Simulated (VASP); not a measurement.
# Ce (Fm-3m) in VASP: equation of state with PBE

Aim: the equation of state of Ce with PBE.

All numbers are computed with VASP 6.6.1; they aren't measurements. Logs are shortened: lines on timing, memory, paths and dates and some standing lists are left out, and cuts for length are marked.

### Step 1. The cell of the first run

The structure is cubic, space group Fm-3m (No. 225). The conventional cell has a = 5.161 Å, b = 5.161 Å, c = 5.161 Å, α = 90.00°, β = 90.00°, γ = 90.00°. Within 4.8 Å of Ce (site symmetry m-3m) lie 12 Ce at 3.65 Å.

### Step 2. Equation of state, PBE, collinear spin, ferromagnetic start

Contents of POSCAR.step1:

```
Ce
1.0
    0.0000000000      2.5098627249      2.5098627249
    2.5098627249      0.0000000000      2.5098627249
    2.5098627249      2.5098627249      0.0000000000
Ce
1
Direct
    0.0000000000      0.0000000000      0.0000000000
```

Contents of POSCAR.step2:

```
Ce
1.0
    0.0000000000      2.5457227516      2.5457227516
    2.5457227516      0.0000000000      2.5457227516
    2.5457227516      2.5457227516      0.0000000000
Ce
1
Direct
    0.0000000000      0.0000000000      0.0000000000
```

Contents of POSCAR.step3:

```
Ce
1.0
    0.0000000000      2.5806000000      2.5806000000
    2.5806000000      0.0000000000      2.5806000000
    2.5806000000      2.5806000000      0.0000000000
Ce
1
Direct
    0.0000000000      0.0000000000      0.0000000000
```

Contents of POSCAR.step4:

```
Ce
1.0
    0.0000000000      2.6145591575      2.6145591575
    2.6145591575      0.0000000000      2.6145591575
    2.6145591575      2.6145591575      0.0000000000
Ce
1
Direct
    0.0000000000      0.0000000000      0.0000000000
```

Contents of POSCAR.step5:

```
Ce
1.0
    0.0000000000      2.6476583568      2.6476583568
    2.6476583568      0.0000000000      2.6476583568
    2.6476583568      2.6476583568      0.0000000000
Ce
1
Direct
    0.0000000000      0.0000000000      0.0000000000
```

Contents of INCAR:

```
  ALGO = Normal
  EDIFF = 1E-6
  ENCUT = 360
  GGA = PE
  GGA_COMPAT = False
  ISIF = 2
  ISMEAR = -1
  ISPIN = 2
  KPAR = 8
  LASPH = True
  LCHARG = False
  LMAXMIX = 6
  LORBIT = 11
  LREAL = False
  LWAVE = False
  MAGMOM = 1
  NELM = 200
  NSW = 0
  PREC = Accurate
  SIGMA = 0.03
```

Contents of KPOINTS:

```
Automatic mesh
0
Gamma
  12 12 12
  0 0 0
```

Potentials or basis: VASP PAW PBE potentials, release 64 (Ce).

Launch:

```bash
$ cat potpaw_PBE.64/Ce/POTCAR > POTCAR
$ cp POSCAR.step1 POSCAR
$ mpirun -np 8 vasp_std > vasp.out
$ cp POSCAR.step2 POSCAR
$ mpirun -np 8 vasp_std > vasp.out
$ cp POSCAR.step3 POSCAR
$ mpirun -np 8 vasp_std > vasp.out
$ cp POSCAR.step4 POSCAR
$ mpirun -np 8 vasp_std > vasp.out
$ cp POSCAR.step5 POSCAR
$ mpirun -np 8 vasp_std > vasp.out
```

OUTCAR:

```text
EDIFF = 1E-6
   ENCUT = 360
   GGA = PE
   ISIF = 2
   ISMEAR = -1
   ISPIN = 2
   LASPH = True
   LORBIT = 11
   LREAL = False
   NELM = 200
   NSW = 0
   PREC = Accurate

 Found     72 irreducible k-points:

 Following reciprocal coordinates:
            Coordinates               Weight
  0.000000  0.000000  0.000000      1.000000
  0.083333  0.000000  0.000000      8.000000
  0.166667  0.000000  0.000000      8.000000
  0.250000  0.000000  0.000000      8.000000
  0.333333  0.000000  0.000000      8.000000
  0.416667  0.000000  0.000000      8.000000
   k-points           NKPTS =     72   k-points in BZ     NKDIM =     72   number of bands    NBANDS=     11
   number of dos      NEDOS =    301   number of ions     NIONS =      1
   total plane-waves  NPLWV =  13824
   dimension x,y,z NGX =    24 NGY =   24 NGZ =   24
   dimension x,y,z NGXF=    48 NGYF=   48 NGZF=   48
   ions per type =               1
   NGX,Y,Z   is equivalent  to a cutoff of  10.66, 10.66, 10.66 a.u.
   NGXF,Y,Z  is equivalent  to a cutoff of  21.31, 21.31, 21.31 a.u.
 SYSTEM =  unknown system
   PREC   = accura    normal or accurate (medium, high low for compatibility)
   ISTART =      0    job   : 0-new  1-cont  2-samecut
   ICHARG =      2    charge: 1-file 2-atom 10-const
   ISPIN  =      2    spin polarized calculation?
   LNONCOLLINEAR =      F non collinear calculations
   LSORBIT =      F    spin-orbit coupling
   LASPH  =      T    aspherical Exc in radial PAW
   ENCUT  =  360.0 eV  26.46 Ry    5.14 a.u.   5.79  5.79  5.79*2*pi/ulx,y,z
   NELM   =    200;   NELMIN=  2; NELMDL=  0     # of ELM steps
   EDIFF  = 0.1E-05   stopping-criterion for ELM
   LREAL  =      F    real-space projection
   EDIFFG = 0.1E-04   stopping-criterion for IOM
   NSW    =      0    number of steps for IOM
   IBRION =     -1    ionic relax: 0-MD 1-quasi-New 2-CG
   NFREE  =      0    steps in history (QN), initial steepest desc. (CG)
   ISIF   =      2    stress and relaxation
   ISYM   =      2    0-nonsym 1-usesym 2-fastsym
   POTIM  = 0.5000    time-step for ionic-motion
   TEBEG  =    0.0;   TEEND  =   0.0 temperature during run

   SCALEE = 1.0000    scale energy and forces
   PSTRESS=    0.0 pullay stress
   NELECT =      12.0000    total number of electrons
   NUPDOWN=      -1.0000    fix difference up-down
   EMIN   =  10.00;   EMAX   =-10.00  energy-range for DOS
   EFERMI =   0.00;   METHOD = LEGACY
   ISMEAR =    -1;   SIGMA  =   0.03  broadening in eV -4-tet -1-fermi 0-gaus
   EFERMI_NEDOS =   21; number of points for ismear=-14 and -15
   IALGO  =     38    algorithm
   IMIX   =      4    mixing-type and parameters
     AMIX     =   0.40;   BMIX     =  1.00
     AMIX_MAG =   1.60;   BMIX_MAG =  1.00
  volume/ion in A,a.u.               =      37.12       250.50
  Fermi-wavevector in a.u.,A,eV,Ry     =   1.123561  2.123222 17.175848  1.262389
  Thomas-Fermi vector in A             =   2.260228
   LORBIT       =     11    0 simple, 1 ext, 2 COOP (PROOUT), +10 PAW based schemes
   GGA     = PE    functional components
   LHFCALC =     F    Hartree Fock is set to
   AEXX    =    0.0000 exact exchange contribution
   IVDW    =     0    specifies the selected vdW correction
   LEPSILON=     F    determine dielectric tensor
   LRPA    =     F    only Hartree local field effects (RPA)

   CSHIFT  =0.1000    complex shift for real part using Kramers Kronig

   OMEGAMAX=  -1.0    maximum frequency
 spin polarized calculation
  energy-cutoff  :      360.00
  volume of cell :       37.12
 maximum number of plane-waves:       589
   NGX = 11   NGY = 11   NGZ = 11

 number of electron      12.0000001 magnetization       1.1517959

 Free energy of the ion-electron system (eV)
  ---------------------------------------------------
  ext. energy  EPLUGINS =         0.00000000
  ---------------------------------------------------
  free energy    TOTEN  =        -5.67187462 eV

  energy without entropy =       -5.65708712  energy(sigma->0) =       -5.66448087

 E-fermi :   6.2431     XC(G=0):  -9.7190

 val. band max:        6.2403874306   @ k =  -0.3333   0.4167   0.1667
 cond. band min:       6.2441737405   @ k =   0.1667   0.0833   0.0000
 fundamental gap:      0.0037863099
 Fermi energy:         6.2430560955

 spin component 1

 k-point     1 :       0.0000    0.0000    0.0000
  band No.  band energies     occupation
      1     -28.6732      1.00000
      2     -10.8322      1.00000
      3     -10.8322      1.00000
      4     -10.8322      1.00000
      5       2.7333      1.00000
      6       5.9140      0.99998
      7       6.3024      0.12162
      8       6.3024      0.12157
      9       6.3024      0.12155
     10       6.8855      0.00000
     11       6.8855      0.00000

 k-point     2 :       0.0833    0.0000    0.0000
  band No.  band energies     occupation
      1     -28.6637      1.00000
      2     -10.9173      1.00000
      3     -10.8424      1.00000
      4     -10.8424      1.00000
      5       2.9300      1.00000
      6       5.8884      0.99999
      7       6.2897      0.17423
      8       6.3106      0.09513
      9       6.3106      0.09510
     10       6.8192      0.00000
     11       6.8193      0.00000

 k-point     3 :       0.1667    0.0000    0.0000
  band No.  band energies     occupation
      1     -28.6372      1.00000
      2     -11.1424      1.00000
      3     -10.8698      1.00000
      4     -10.8698      1.00000
      5       3.4491      1.00000
      6       5.8403      1.00000
      7       6.2540      0.41019
      8       6.3364      0.04262
      9       6.3364      0.04261
     10       6.7113      0.00000
     11       6.7113      0.00000

 k-point     4 :       0.2500    0.0000    0.0000
  band No.  band energies     occupation
      1     -28.6009      1.00000
      2     -11.4345      1.00000
      3     -10.9068      1.00000
      4     -10.9068      1.00000
      5       4.0471      1.00000
      6       5.8847      0.99999
      7       6.2027      0.79339
      8       6.3788      0.01072
      9       6.3788      0.01072
     10       6.6331      0.00000
     11       6.6331      0.00000

 k-point     5 :       0.3333    0.0000    0.0000
  band No.  band energies     occupation
      1     -28.5645      1.00000
      2     -11.7113      1.00000
      3     -10.9434      1.00000
      4     -10.9434      1.00000
      5       4.3681      1.00000
      6       6.0683      0.99705
      7       6.1948      0.83307
      8       6.4284      0.00207
      9       6.4284      0.00207
     10       6.5996      0.00001
     11       6.5996      0.00001

 k-point     6 :       0.4167    0.0000    0.0000
  band No.  band energies     occupation
      1     -28.5372      1.00000
      2     -11.9057      1.00000
      3     -10.9699      1.00000
      4     -10.9699      1.00000
      5       4.4183      1.00000
      6       6.0631      0.99752
      7       6.3239      0.06324
      8       6.4588      0.00075
      9       6.4588      0.00075
     10       6.6181      0.00000
     11       6.6181      0.00000

 [... further k-points ...]

 spin component 2

 k-point     1 :       0.0000    0.0000    0.0000
  band No.  band energies     occupation
      1     -28.2311      1.00000
      2     -10.4543      1.00000
      3     -10.4543      1.00000
      4     -10.4543      1.00000
      5       3.0816      1.00000
      6       6.7464      0.00000
      7       6.9616      0.00000
      8       6.9616      0.00000
      9       6.9616      0.00000
     10       7.2504      0.00000
     11       7.2504      0.00000

 k-point     2 :       0.0833    0.0000    0.0000
  band No.  band energies     occupation
      1     -28.2215      1.00000
      2     -10.5405      1.00000
      3     -10.4646      1.00000
      4     -10.4646      1.00000
      5       3.2790      1.00000
      6       6.6883      0.00000
      7       6.9465      0.00000
      8       6.9685      0.00000
      9       6.9685      0.00000
     10       7.1783      0.00000
     11       7.1783      0.00000

 k-point     3 :       0.1667    0.0000    0.0000
  band No.  band energies     occupation
      1     -28.1945      1.00000
      2     -10.7686      1.00000
      3     -10.4924      1.00000
      4     -10.4924      1.00000
      5       3.7995      1.00000
      6       6.5693      0.00002
      7       6.9045      0.00000
      8       6.9879      0.00000
      9       6.9879      0.00000
     10       7.0688      0.00000
     11       7.0688      0.00000

 k-point     4 :       0.2500    0.0000    0.0000
  band No.  band energies     occupation
      1     -28.1573      1.00000
      2     -11.0644      1.00000
      3     -10.5300      1.00000
      4     -10.5300      1.00000
      5       4.3987      1.00000
      6       6.5780      0.00001
      7       6.8435      0.00000
      8       6.9648      0.00000
      9       6.9648      0.00000
     10       7.0511      0.00000
     11       7.0511      0.00000

 k-point     5 :       0.3333    0.0000    0.0000
  band No.  band energies     occupation
      1     -28.1201      1.00000
      2     -11.3446      1.00000
      3     -10.5671      1.00000
      4     -10.5671      1.00000
      5       4.7216      1.00000
      6       6.7780      0.00000
      7       6.8737      0.00000
      8       6.9154      0.00000
      9       6.9154      0.00000
     10       7.1170      0.00000
     11       7.1170      0.00000

 k-point     6 :       0.4167    0.0000    0.0000
  band No.  band energies     occupation
      1     -28.0921      1.00000
      2     -11.5412      1.00000
      3     -10.5940      1.00000
      4     -10.5940      1.00000
      5       4.7706      1.00000
      6       6.7281      0.00000
      7       6.8878      0.00000
      8       6.8878      0.00000
      9       7.1212      0.00000
     10       7.2072      0.00000
     11       7.2072      0.00000

 [... further k-points ...]
[... 5 lines left out ...]
  --------------------------------------------------------------------------------------
  -------------------------------------------------------------------------------------
  Total       -1.2459856     -1.2459856     -1.2459856      0.0000000      0.0000000      0.0000000
  in kB      -53.7783883    -53.7783883    -53.7783883      0.0000000      0.0000000      0.0000000
  external PRESSURE =     -53.7783883 kB  Pullay stress =       0.0000000 kB

 VOLUME and BASIS-vectors are now :
 -----------------------------------------------------------------------------
  energy-cutoff  :      360.00
  volume of cell :       37.12
      direct lattice vectors                 reciprocal lattice vectors
     0.000000000  2.647658357  2.647658357    -0.188846117  0.188846117  0.188846117
     2.647658357  0.000000000  2.647658357     0.188846117 -0.188846117  0.188846117
     2.647658357  2.647658357  0.000000000     0.188846117  0.188846117 -0.188846117

 POSITION                                       TOTAL-FORCE (eV/Angst)
 -----------------------------------------------------------------------------------
      0.00000      0.00000      0.00000        -0.000000     -0.000000     -0.000000
 -----------------------------------------------------------------------------------
    total drift:                                0.000000      0.000000      0.000000

  FREE ENERGIE OF THE ION-ELECTRON SYSTEM (eV)
  ---------------------------------------------------
  free  energy   TOTEN  =        -5.6718746237 eV

  energy  without entropy=       -5.6570871155  energy(sigma->0) =       -5.66448087

 total charge

# of ion       s       p       d       f       tot
--------------------------------------------------
    1        2.062   5.629   0.877   1.021   9.589

 magnetization (x)

# of ion       s       p       d       f       tot
--------------------------------------------------
    1        0.005   0.009   0.085   0.821   0.920
```

Run time: 58 s. Hardware: 8 MPI ranks of Intel Xeon Platinum 8488C (Sapphire Rapids), shared host; peak memory 0.18 GiB.

No test shows these settings to be converged.

Results:

* Equilibrium volume: outside the volumes run

Caveat: the magnetic or orbital state may not be the lowest; spin-orbit coupling is left out, which moves the levels of the heavy elements; semilocal functionals describe open f shells poorly, which spoils levels, moments and volumes.
